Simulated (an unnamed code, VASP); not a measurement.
**TiS2: VASP beside the unnamed code**

Aim: how closely do two programs agree when they are given the same cell, functional and k mesh? The cell is taken from a series of runs on this material, whose earlier steps may have relaxed, scaled, displaced or heated it; both programs get it as it stands.

Calculated with the unnamed code; plane waves, with VASP 6.6.1 beside it; PBE with D3(BJ).

### 1. Set-up

It takes space group P-3m1 (No. 164, trigonal). The conventional cell has a = 3.314 Å, b = 3.314 Å, c = 5.339 Å, α = 90.00°, β = 90.00°, γ = 120.00°. S has 3 Ti at 2.39 Å nearest. Nearest to Ti lie 6 S at 2.39 Å. Farther neighbours and most contacts between anions are not listed.

### 2. VASP: zone-centre phonons, PBE with D3(BJ)

Second derivatives magnify differences that forces hide, and they need a tight electronic threshold.

Lines of VASP's logs that name or quote its potential files are left out.

INCAR reads:

```
SYSTEM = TiS2
PREC = Accurate
ENCUT = 500
EDIFF = 1E-08
NELM = 120
ISMEAR = 1
SIGMA = 0.2
LREAL = .FALSE.
ALGO = Normal
GGA = PE
IVDW = 12
NBANDS = 18
LASPH = .TRUE.
LORBIT = 11
LWAVE = .FALSE.
LCHARG = .FALSE.
ISIF = 2
IBRION = 6
NFREE = 2
POTIM = 0.015
NSW = 1
GGA_COMPAT = .FALSE.
KPAR = 2
```

POSCAR reads:

```
TiS2
1.0
    3.3138591027      0.0000000000      0.0000000000
   -1.6569295513      2.8698861675      0.0000000000
    0.0000000000      0.0000000000      5.3391109277
S Ti
2 1
Direct
    0.3333333333      0.6666666667      0.2687847816
    0.6666666667      0.3333333333      0.7312152184
    0.0000000000      0.0000000000      0.0000000000
```

KPOINTS reads:

```
Automatic mesh
0
Gamma
15 15 8
0 0 0
```

Potentials, in the order of the species: S and Ti_sv (PBE family, release 64).

Run with:

```sh
mpirun -np 2 vasp_std
```

Numbers of over 12 decimals in the logs are rounded to 6 here.

The program printed:

```text
[banner, memory and clock lines left out]
running    2 mpi-ranks, on    1 nodes
 distrk:  each k-point on    1 cores,    2 groups
 distr:  one band on    1 cores,    1 groups

 POSCAR found type information on POSCAR S Ti
 POSCAR found :  2 types and       3 ions
 LDA part: xc-table for (Slater+PW92), standard interpolation
 POSCAR, INCAR and KPOINTS ok, starting setup
 FFT: planning ... GRIDC
 FFT: planning ... GRID_SOFT
 FFT: planning ... GRID
 WAVECAR not read
 entering main loop
       N       E                     dE             d eps       ncg     rms          rms(c)
DAV:   1     0.207415624944E+03    0.20742E+03   -0.11572E+04  6912   0.134E+03
DAV:   2    -0.180036262416E+01   -0.20922E+03   -0.20355E+03  7278   0.353E+02
DAV:   3    -0.223279090549E+02   -0.20528E+02   -0.19783E+02 10040   0.102E+02
DAV:   4    -0.231066924222E+02   -0.77878E+00   -0.77700E+00  8924   0.186E+01
DAV:   5    -0.231336176218E+02   -0.26925E-01   -0.26918E-01 10246   0.329E+00    0.155E+01
DAV:   6    -0.208142779582E+02    0.23193E+01   -0.29873E+01  8418   0.461E+01    0.106E+01
DAV:   7    -0.199954883942E+02    0.81879E+00   -0.15563E+01  8794   0.295E+01    0.624E+00
DAV:   8    -0.198098971339E+02    0.18559E+00   -0.26970E+00  8278   0.135E+01    0.258E+00
DAV:   9    -0.197620099499E+02    0.47887E-01   -0.39093E-01  8610   0.510E+00    0.655E-01
DAV:  10    -0.197627096627E+02   -0.69971E-03   -0.16285E-02  7934   0.104E+00    0.325E-01
DAV:  11    -0.197638435381E+02   -0.11339E-02   -0.70525E-03 10334   0.608E-01    0.316E-01
DAV:  12    -0.197626801887E+02    0.11633E-02   -0.44352E-03  9632   0.480E-01    0.823E-02
DAV:  13    -0.197626838784E+02   -0.36897E-05   -0.18688E-04  7898   0.108E-01    0.395E-02
DAV:  14    -0.197626750590E+02    0.88193E-05   -0.38480E-05  8956   0.392E-02    0.104E-02
DAV:  15    -0.197626748763E+02    0.18275E-06   -0.13902E-06  9258   0.870E-03    0.602E-03
DAV:  16    -0.197626746114E+02    0.26491E-06   -0.21672E-06  8814   0.919E-03    0.233E-03
DAV:  17    -0.197626746862E+02   -0.74826E-07   -0.17743E-07  8312   0.384E-03    0.129E-03
DAV:  18    -0.197626746814E+02    0.48221E-08   -0.13946E-08  4596   0.115E-03
   1 F= -.21074876E+02 E0= -.21075415E+02  d E =0.161727E-02
[... from here on, the cycles between the ionic steps are left out ...]
   2 F= -.21074352E+02 E0= -.21074890E+02  d E =0.161353E-02
   3 F= -.21074352E+02 E0= -.21074890E+02  d E =0.161353E-02
   4 F= -.21073572E+02 E0= -.21074078E+02  d E =0.151844E-02
   5 F= -.21073558E+02 E0= -.21074132E+02  d E =0.172285E-02
   6 F= -.21074438E+02 E0= -.21074976E+02  d E =0.161555E-02
   7 F= -.21074438E+02 E0= -.21074976E+02  d E =0.161558E-02
   8 F= -.21073029E+02 E0= -.21073572E+02  d E =0.162956E-02
 Finite differences progress:
  Degree of freedom:   4/  4
  Displacement:        1/  2
  Total:               7/  8
 bond charge predicted
       N       E                     dE             d eps       ncg     rms          rms(c)
DAV:   1    -0.197326403555E+02    0.28187E-01   -0.24913E+00  8844   0.369E+01    0.448E-01
DAV:   2    -0.197605526675E+02   -0.27912E-01   -0.30764E-01  6916   0.466E+00    0.215E-01
DAV:   3    -0.197608527245E+02   -0.30006E-03   -0.58694E-03  9030   0.693E-01    0.127E-01
DAV:   4    -0.197608359855E+02    0.16739E-04   -0.13415E-03  8854   0.298E-01    0.830E-02
DAV:   5    -0.197608217792E+02    0.14206E-04   -0.31052E-04  8890   0.149E-01    0.332E-02
DAV:   6    -0.197608265218E+02   -0.47426E-05   -0.20596E-05  8340   0.387E-02    0.224E-02
DAV:   7    -0.197608268202E+02   -0.29845E-06   -0.27351E-06  8422   0.138E-02    0.783E-03
DAV:   8    -0.197608269142E+02   -0.93999E-07   -0.91673E-07  8374   0.758E-03    0.178E-03
DAV:   9    -0.197608268994E+02    0.14771E-07   -0.15985E-07  8146   0.320E-03    0.196E-03
DAV:  10    -0.197608268983E+02    0.11760E-08   -0.81267E-09  4350   0.642E-04
   9 F= -.21073029E+02 E0= -.21073572E+02  d E =0.162958E-02
 Finite differences progress:
  Degree of freedom:   4/  4
  Displacement:        2/  2
  Total:               8/  8
```

Parts of OUTCAR (step 2):

```text
ion  position               nearest neighbor table
   1  0.333  0.667  0.269-   3 2.39   3 2.39   3 2.39
   2  0.667  0.333  0.731-   3 2.39   3 2.39   3 2.39
   3  0.000  0.000  0.000-   1 2.39   2 2.39   1 2.39   2 2.39   2 2.39   1 2.39

  LATTYP: Found a hexagonal cell.
 ALAT       =     3.3138591027
 C/A-ratio  =     1.6111460271

 Subroutine GETGRP returns: Found 12 space group operations
 (whereof 12 operations were pure point group operations)

The static configuration has the point symmetry D_3d.

 Found    192 irreducible k-points:

   k-points           NKPTS =    192   k-points in BZ     NKDIM =    192   number of bands    NBANDS=     18

   dimension x,y,z NGX =    24 NGY =   24 NGZ =   40
   dimension x,y,z NGXF=    48 NGYF=   48 NGZF=   80

   ENCUT  =  500.0 eV  36.75 Ry    6.06 a.u.   6.04  6.04  9.73*2*pi/ulx,y,z

   NELECT =      24.0000    total number of electrons

 k-points in reciprocal lattice and weights: Automatic mesh
   0.00000000  0.00000000  0.00000000       0.001
   0.06666667  0.00000000  0.00000000       0.003
   0.13333333  0.00000000  0.00000000       0.003
   0.20000000 -0.00000000  0.00000000       0.003
   0.26666667  0.00000000  0.00000000       0.003
   0.33333333 -0.00000000  0.00000000       0.003
   0.40000000 -0.00000000  0.00000000       0.003
   0.46666667 -0.00000000  0.00000000       0.003
   0.06666667  0.06666667  0.00000000       0.003
[...]
0.33333333  0.26666667  0.50000000       0.007
   0.33333333  0.33333333  0.50000000       0.001

 Edisp (eV)   -1.31220

 average (electrostatic) potential at core
       1 -84.3941       2 -84.4441       3 -74.6035

 E-fermi :   6.8982

 k-point     1 :       0.0000    0.0000    0.0000
  band No.  band energies     occupation
    ...
      5      -7.4535      2.00000
      6      -5.2257      2.00000
      7       0.8469      2.00000
      8       4.1221      2.00000
      9       4.1221      2.00000
     10       7.1721     -0.06566
     11       7.1721     -0.06566
     12       7.3451     -0.00697
     13       7.5139     -0.00012
     14       7.5139     -0.00012
    ...

 k-point     2 :       0.0667    0.0000    0.0000
  band No.  band energies     occupation
    ...
      7       0.9196      2.00000
      8       4.0178      2.00000
      9       4.1413      2.00000
     10       6.5919      2.05244
     11       6.8136      1.64988
     12       7.2735     -0.02333
     13       7.6261     -0.00000
     14       7.8354     -0.00000
     15       7.9387     -0.00000
     16      10.2917     -0.00000
    ...

 k-point     3 :       0.1333    0.0000    0.0000
  band No.  band energies     occupation
    ...
      7       1.1328      2.00000
      8       3.7531      2.00000
      9       4.1923      2.00000
     10       5.6342      2.00000
     11       6.3443      2.00064
     12       6.9927      0.29080
     13       7.5578     -0.00003
     14       8.1834     -0.00000
     15       8.2165     -0.00000
     16      10.3307     -0.00000
    ...

 Edisp (eV)   -1.31220

  Total       0.99214     0.99214     1.02151     0.00000    -0.00000    -0.00000
  in kB      31.30517    31.30517    32.23183     0.00000    -0.00000    -0.00000
  external pressure =       31.61 kB  Pullay stress =        0.00 kB

  energy-cutoff  :      500.00
  volume of cell :       50.78
      direct lattice vectors                 reciprocal lattice vectors
     3.313859103  0.000000000  0.000000000     0.301762981  0.174222938  0.000000000
    -1.656929551  2.869886167  0.000000000     0.000000000  0.348445876  0.000000000
     0.000000000  0.000000000  5.339110928     0.000000000  0.000000000  0.187297101

 POSITION                                       TOTAL-FORCE (eV/Angst)
 -----------------------------------------------------------------------------------
     -0.00000      1.91326      1.43507         0.000000     -0.000000     -0.121973
      1.65693      0.95663      3.90404         0.000000     -0.000000     -0.124273
      0.00000      0.00000     -0.01500        -0.000000      0.000000      0.246245
 -----------------------------------------------------------------------------------
    total drift:                                0.000001     -0.000000      0.000384

  FREE ENERGIE OF THE ION-ELECTRON SYSTEM (eV)
  ---------------------------------------------------
  free  energy   TOTEN  =       -21.0730292417 eV

  energy  without entropy=      -21.0746588246  energy(sigma->0) =      -21.07357244

 Eigenvectors and eigenvalues of the dynamical matrix
 ----------------------------------------------------

   1 f  =   12.094118 THz    75.989586 2PiTHz  403.416359 cm-1    50.017231 meV
             X         Y         Z           dx          dy          dz
     -0.000000  1.913257  1.435072    -0.000000    0.000000   -0.462135
      1.656930  0.956629  3.904039    -0.000000    0.000000   -0.462135
      0.000000  0.000000  0.000000     0.000000   -0.000000    0.756876

   2 f  =   10.735822 THz    67.455162 2PiTHz  358.108488 cm-1    44.399774 meV
             X         Y         Z           dx          dy          dz
     -0.000000  1.913257  1.435072    -0.000000    0.000000    0.707107
      1.656930  0.956629  3.904039     0.000000   -0.000000   -0.707107
      0.000000  0.000000  0.000000     0.000000    0.000000   -0.000000

   3 f  =    7.505951 THz    47.161284 2PiTHz  250.371589 cm-1    31.042107 meV
             X         Y         Z           dx          dy          dz
     -0.000000  1.913257  1.435072    -0.502512   -0.497475   -0.000000
      1.656930  0.956629  3.904039     0.502512    0.497475    0.000000
      0.000000  0.000000  0.000000    -0.000000    0.000000    0.000000

   4 f  =    7.505951 THz    47.161284 2PiTHz  250.371589 cm-1    31.042107 meV
             X         Y         Z           dx          dy          dz
     -0.000000  1.913257  1.435072     0.497475   -0.502512    0.000000
      1.656930  0.956629  3.904039    -0.497475    0.502512   -0.000000
      0.000000  0.000000  0.000000    -0.000000   -0.000000   -0.000000

   5 f  =    5.875301 THz    36.915603 2PiTHz  195.978935 cm-1    24.298280 meV
             X         Y         Z           dx          dy          dz
     -0.000000  1.913257  1.435072    -0.327917   -0.324639    0.000000
      1.656930  0.956629  3.904039    -0.327917   -0.324639    0.000000
      0.000000  0.000000  0.000000     0.538484    0.533100    0.000000

   6 f  =    5.875301 THz    36.915603 2PiTHz  195.978935 cm-1    24.298280 meV
             X         Y         Z           dx          dy          dz
     -0.000000  1.913257  1.435072     0.324639   -0.327917    0.000000
      1.656930  0.956629  3.904039     0.324639   -0.327917    0.000000
      0.000000  0.000000  0.000000    -0.533100    0.538484    0.000000

   7 f/i=    0.003865 THz     0.024285 2PiTHz    0.128928 cm-1     0.015985 meV
             X         Y         Z           dx          dy          dz
     -0.000000  1.913257  1.435072     0.000000    0.000000    0.535192
      1.656930  0.956629  3.904039     0.000000    0.000000    0.535192
      0.000000  0.000000  0.000000     0.000000    0.000000    0.653558

   8 f/i=    0.009591 THz     0.060265 2PiTHz    0.319938 cm-1     0.039667 meV
             X         Y         Z           dx          dy          dz
     -0.000000  1.913257  1.435072    -0.253737    0.471909   -0.000000
      1.656930  0.956629  3.904039    -0.253737    0.471909   -0.000000
      0.000000  0.000000  0.000000    -0.309033    0.574750   -0.000000

   9 f/i=    0.009591 THz     0.060265 2PiTHz    0.319938 cm-1     0.039667 meV
             X         Y         Z           dx          dy          dz
     -0.000000  1.913257  1.435072     0.471909    0.253737   -0.000000
      1.656930  0.956629  3.904039     0.471909    0.253737   -0.000000
      0.000000  0.000000  0.000000     0.574750    0.309033   -0.000000

 ELASTIC MODULI CONTR FROM IONIC RELAXATION (kBar)
 Direction    XX          YY          ZZ          XY          YZ          ZX
 --------------------------------------------------------------------------------
 XX        -424.3482   -282.1253   -610.5717     -0.0000    227.5489      0.0000
 YY        -282.1253   -424.3482   -610.5717     -0.0000   -227.5489     -0.0000
 ZZ        -610.5717   -610.5717  -1055.3766     -0.0000      0.0000     -0.0000
 XY          -0.0000     -0.0000     -0.0000    -71.1114     -0.0000    227.5487
 YZ         227.5489   -227.5489      0.0000     -0.0000   -728.1315     -0.0000
 ZX           0.0000     -0.0000     -0.0000    227.5487     -0.0000   -728.1304
 --------------------------------------------------------------------------------

 total charge
# of ion       s       p       d       tot
------------------------------------------
    1        1.360   2.382   0.000   3.742
    2        1.360   2.382   0.000   3.742
    3        2.195   6.211   1.869  10.275
--------------------------------------------------
tot          4.915  10.976   1.869  17.760

[... 3 further parts left out ...]
```

Levels, forces or a CONTCAR printed for this step are those of its last displaced cell, not of the structure at rest.

[end of part 1 of 2]

[Lines on the potential files, build, host, timing and source positions are cut from VASP's logs without a mark.]

[Logs are printed without paths, hosts, clocks, repeated set-up lines and the standing remarks that a program may print on its own settings, such as how far it seeks lower states.]

[Hosts, paths, dates, database ids (printed as entryN), source tags and the programs' standing remarks are cut or masked in the printed files.]

[VASP runs that did not converge can be left out without a line of their own.]
